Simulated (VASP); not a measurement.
# ZrGeSe (P4/nmm) in VASP: notebook, part 2 of 2

VASP 6.6.1. The steps go on from the part before.

## Step 4: Single point, PBEsol (17.55 Å³/atom)

This run uses another cell than the first one, of 17.55 Å³/atom.

INCAR

```
PREC = Accurate
ENCUT = 520
EDIFF = 1E-7
ISMEAR = 0
SIGMA = 0.1
LREAL = False
LASPH = True
NELM = 100
ALGO = Normal
ISIF = 2
LWAVE = False
LCHARG = True
GGA = PS
LELF = True
LVHAR = True
NBANDS = 41
```

KPOINTS

```
regular mesh
0
Gamma
  10 10 6
```

POSCAR

```
ZrGeSe
1.0
    3.6084469550      0.0000000000      0.0000000000
    0.0000000000      3.6084469550      0.0000000000
    0.0000000000      0.0000000000      8.0858647890
Zr Ge Se
2 2 2
Direct
    0.0000000000      0.5000000000      0.2645177004
    0.5000000000      0.0000000000      0.7354822996
    0.0000000000      0.0000000000      0.0000000000
    0.5000000000      0.5000000000      0.0000000000
    0.0000000000      0.5000000000      0.6183495529
    0.5000000000      0.0000000000      0.3816504471
```

Potentials or basis: VASP PAW PBE potentials, release 64 (Zr_sv, Ge_d, Se).

Command:

```
cat potpaw_PBE.64/Zr_sv/POTCAR potpaw_PBE.64/Ge_d/POTCAR potpaw_PBE.64/Se/POTCAR > POTCAR
mpirun -np 1 vasp_std > vasp.out
```

OUTCAR:

```text
PREC = Accurate
   ENCUT = 520
   EDIFF = 1E-7
   ISMEAR = 0
   LREAL = False
   LASPH = True
   NELM = 100
   ISIF = 2
   GGA = PS

 ion  position               nearest neighbor table
   1  0.000  0.500  0.265-   6 2.72   6 2.72   6 2.72   6 2.72   4 2.80   4 2.80   3 2.80   3 2.80
                             5 2.86
   2  0.500  0.000  0.735-   5 2.72   5 2.72   5 2.72   5 2.72   4 2.80   3 2.80   3 2.80   4 2.80
                             6 2.86
   3  0.000  0.000  0.000-   4 2.55   4 2.55   4 2.55   4 2.55   2 2.80   2 2.80   1 2.80   1 2.80

   4  0.500  0.500  0.000-   3 2.55   3 2.55   3 2.55   3 2.55   2 2.80   1 2.80   1 2.80   2 2.80

   5  0.000  0.500  0.618-   2 2.72   2 2.72   2 2.72   2 2.72   1 2.86
   6  0.500  0.000  0.382-   1 2.72   1 2.72   1 2.72   1 2.72   2 2.86

  LATTYP: Found a simple tetragonal cell.
 ALAT       =     3.6084469550
 C/A-ratio  =     2.2408157553

  Lattice vectors:

 A1 = (   3.6084469550,   0.0000000000,   0.0000000000)
 A2 = (   0.0000000000,   3.6084469550,   0.0000000000)
 A3 = (   0.0000000000,   0.0000000000,   8.0858647890)

Analysis of symmetry for initial positions (statically):
=====================================================================
 Subroutine PRICEL returns:
 Original cell was already a primitive cell.

 Routine SETGRP: Setting up the symmetry group for a
 simple tetragonal supercell.

 Subroutine GETGRP returns: Found 16 space group operations
 (whereof  8 operations were pure point group operations)
 out of a pool of 16 trial point group operations.

The static configuration has the point symmetry D_2d.
 The point group associated with its full space group is D_4h.

Analysis of symmetry for dynamics (positions and initial velocities):
=====================================================================
 Subroutine PRICEL returns:
 Original cell was already a primitive cell.

 Routine SETGRP: Setting up the symmetry group for a
 simple tetragonal supercell.

 Subroutine GETGRP returns: Found 16 space group operations
[... 129 lines left out ...]
   IALGO  =     38    algorithm
   IMIX   =      4    mixing-type and parameters
     AMIX     =   0.40;   BMIX     =  1.00
     AMIX_MAG =   1.60;   BMIX_MAG =  1.00
  volume/ion in A,a.u.               =      17.55       118.42
  Fermi-wavevector in a.u.,A,eV,Ry     =   1.386796  2.620664 26.166751  1.923202
  Thomas-Fermi vector in A             =   2.511078
   LORBIT       =      0    0 simple, 1 ext, 2 COOP (PROOUT), +10 PAW based schemes
   GGA     = PS    functional components
   LHFCALC =     F    Hartree Fock is set to
   AEXX    =    0.0000 exact exchange contribution
   IVDW    =     0    specifies the selected vdW correction
   LEPSILON=     F    determine dielectric tensor
   LRPA    =     F    only Hartree local field effects (RPA)
 non-spin polarized calculation
 Gauss-broadening in eV      SIGMA  =   0.10
  energy-cutoff  :      520.00
  volume of cell :      105.29
 maximum number of plane-waves:      2920
 NGX is ok and might be reduce to    28
   NGX = 13   NGY = 13   NGZ = 31

 number of electron      64.0000019 magnetization

 Free energy of the ion-electron system (eV)
  ---------------------------------------------------
  ext. energy  EPLUGINS =         0.00000000
  ---------------------------------------------------
  free energy    TOTEN  =       -42.38275286 eV

  energy without entropy =      -42.37587131  energy(sigma->0) =      -42.37931209

 E-fermi :   9.5242     XC(G=0): -11.8548

 val. band max:        9.5138604265   @ k =   0.4000   0.0000   0.1667
 cond. band min:       9.5303394672   @ k =   0.2000   0.2000   0.0000
 fundamental gap:      0.0164790407
 Fermi energy:         9.5241817166

 k-point     1 :       0.0000    0.0000    0.0000
  band No.  band energies     occupation
      1     -39.8718      2.00000
      2     -39.8701      2.00000
      3     -18.0710      2.00000
      4     -18.0121      2.00000
      5     -17.9411      2.00000
      6     -17.9411      2.00000
[... 1045 lines left out ...]
     40      13.1715      0.00000
     41      13.5085      0.00000

 [... further k-points ...]
[... 5 lines left out ...]
  --------------------------------------------------------------------------------------
  -------------------------------------------------------------------------------------
  Total        5.6710345      5.6710345      5.6018630      0.0000000      0.0000000      0.0000000
  in kB       86.2989969     86.2989969     85.2463794      0.0000000      0.0000000      0.0000000
  external PRESSURE =      85.9481244 kB  Pullay stress =       0.0000000 kB

 VOLUME and BASIS-vectors are now :
 -----------------------------------------------------------------------------
  energy-cutoff  :      520.00
  volume of cell :      105.29
      direct lattice vectors                 reciprocal lattice vectors
     3.608446955  0.000000000  0.000000000     0.277127532  0.000000000  0.000000000
     0.000000000  3.608446955  0.000000000     0.000000000  0.277127532  0.000000000
     0.000000000  0.000000000  8.085864789     0.000000000  0.000000000  0.123672610

 POSITION                                       TOTAL-FORCE (eV/Angst)
 -----------------------------------------------------------------------------------
      0.00000      1.80422      2.13885         0.000000     -0.000000     -0.006738
      1.80422      0.00000      5.94701        -0.000000     -0.000000      0.006738
      0.00000      0.00000      0.00000        -0.000000      0.000000      0.000000
      1.80422      1.80422      0.00000         0.000000     -0.000000      0.000000
      0.00000      1.80422      4.99989        -0.000000     -0.000000     -0.013187
      1.80422      0.00000      3.08597        -0.000000     -0.000000      0.013187
 -----------------------------------------------------------------------------------
    total drift:                                0.000000      0.000000     -0.000000

  FREE ENERGIE OF THE ION-ELECTRON SYSTEM (eV)
  ---------------------------------------------------
  free  energy   TOTEN  =       -42.3827528573 eV

  energy  without entropy=      -42.3758713130  energy(sigma->0) =      -42.37931209
```

It took 4.5 min on 1 thread of Intel Xeon Platinum 8488C (Sapphire Rapids), shared host; peak memory 0.43 GiB.

Results:

```
Free energy            : -42.3828 eV
Pressure               : 8.6 GPa
Largest force          : 0.013 eV/Å
Band gap on the k mesh : zero (bands 32 and 33 overlap by 0.46 eV)
```

Forces on the atoms (eV/Å):
```
Zr   0.000  0.000 -0.007
Zr   0.000  0.000  0.007
Ge   0.000  0.000  0.000
Ge   0.000  0.000  0.000
Se   0.000  0.000 -0.013
Se   0.000  0.000  0.013
```

Stress tensor (GPa, compression positive):
```
8.63 0.00 0.00
0.00 8.63 0.00
0.00 0.00 8.52
```

Caveat: the cell stands under pressure; the PAW data sets were made with another functional, which shifts forces and pressure a little.

## Step 5: Single point, PBEsol (18.11 Å³/atom)

This run uses another cell than the first one, of 18.11 Å³/atom.

INCAR

```
PREC     = Accurate       # precision mode
ENCUT    = 520            # plane-wave cutoff, eV
EDIFF    = 1E-7           # SCF threshold, eV
ISMEAR   = 0              # smearing method
SIGMA    = 0.1            # smearing width, eV
LREAL    = False          # projectors in reciprocal space
LASPH    = True           # aspherical terms in the spheres
NELM     = 60             # most SCF steps
ALGO     = Normal         # electronic algorithm
ISIF     = 2              # what is computed and relaxed
LWAVE    = False          # write WAVECAR
LCHARG   = False          # write CHGCAR
GGA      = PS             # functional
NBANDS   = 41             # bands
```

KPOINTS

```
Automatic mesh
0
Gamma
  10 10 6
```

POSCAR

```
ZrGeSe
1.0
    3.6449275106      0.0000000000      0.0000000000
    0.0000000000      3.6449275106      0.0000000000
    0.0000000000      0.0000000000      8.1777384287
Zr Ge Se
2 2 2
Direct
    0.0000000000      0.5000000000      0.2638254217
    0.5000000000      0.0000000000      0.7361745783
    0.0000000000      0.0000000000      0.0000000000
    0.5000000000      0.5000000000      0.0000000000
    0.0000000000      0.5000000000      0.6191098447
    0.5000000000      0.0000000000      0.3808901553
```

Command:

```
cat potpaw_PBE.64/Zr_sv/POTCAR potpaw_PBE.64/Ge_d/POTCAR potpaw_PBE.64/Se/POTCAR > POTCAR
mpirun -np 1 vasp_std > vasp.out
```

Run time: 4.6 min. Hardware: 1 thread of Intel Xeon Platinum 8488C (Sapphire Rapids), shared host; peak memory 0.45 GiB.

It converged, with:

| Property | Result |
| --- | --- |
| Free energy | -42.5149 eV |
| Pressure | 4.0 GPa |
| Largest force | 0.012 eV/Å |
| Band gap on the k mesh | zero (bands 32 and 33 overlap by 0.50 eV) |

Forces in eV/Å, atoms in the order of the input:
```
Zr   0.000  0.000 -0.004
Zr   0.000  0.000  0.004
Ge   0.000  0.000  0.000
Ge   0.000  0.000  0.000
Se   0.000  0.000 -0.012
Se   0.000  0.000  0.012
```

Stress tensor (GPa, compression positive):
```
4.08 0.00 0.00
0.00 4.08 0.00
0.00 0.00 3.96
```

Levels at points of the mesh, in eV from the Fermi level:
```
           k point  band 29  band 30  band 31  band 32  band 33  band 34  band 35  band 36
(0.00, 0.00, 0.00)    -2.41    -1.77    -1.77    -0.86    -0.31     0.12     1.10     1.25
(0.50, 0.00, 0.00)    -1.99    -1.99    -0.69    -0.69     0.58     0.58     1.87     1.87
(0.50, 0.50, 0.00)    -3.73    -3.73    -2.38    -2.38     2.80     2.80     2.81     2.81
(0.00, 0.00, 0.50)    -2.88    -2.64    -1.68    -1.68     0.14     0.69     1.13     1.22
(0.50, 0.00, 0.50)    -1.89    -1.89    -0.40    -0.40     0.77     0.77     1.75     1.75
(0.50, 0.50, 0.50)    -3.61    -3.61    -2.37    -2.37     1.32     1.32     2.80     2.80
```

Caveat: the cell stands under pressure; the PAW data sets were made with another functional, which shifts forces and pressure a little.

## Step 6: Overview

| cell | gap on the mesh (eV) | pressure (GPa) | largest force (eV/Å) |
| --- | --- | --- | --- |
| a = 3.531, b = 3.531, c = 7.906 Å, 6 atoms, atomic positions A | none | 20.3 | 0.01 |
| a = 3.570, b = 3.570, c = 7.996 Å, 6 atoms, atomic positions B | none | 14.0 | 0.01 |
| a = 3.608, b = 3.608, c = 8.086 Å, 6 atoms, atomic positions C | none | 8.6 | 0.01 |
| a = 3.645, b = 3.645, c = 8.178 Å, 6 atoms, atomic positions D | none | 4.0 | 0.01 |

Alike in all rows: task single point; level PBEsol; potentials or basis VASP PAW PBE potentials, release 64 (Zr_sv, Ge_d, Se); no spin polarisation; k mesh 10 × 10 × 6; cutoff (eV) 520; smearing gaussian 0.1 eV.

Caveats: the cell stands under pressure; the PAW data sets were made with another functional, which shifts forces and pressure a little.

Absolute energies hang on the potentials; compare differences alone.

The gap in the log of VASP goes by the Fermi energy; the results here count the filled bands.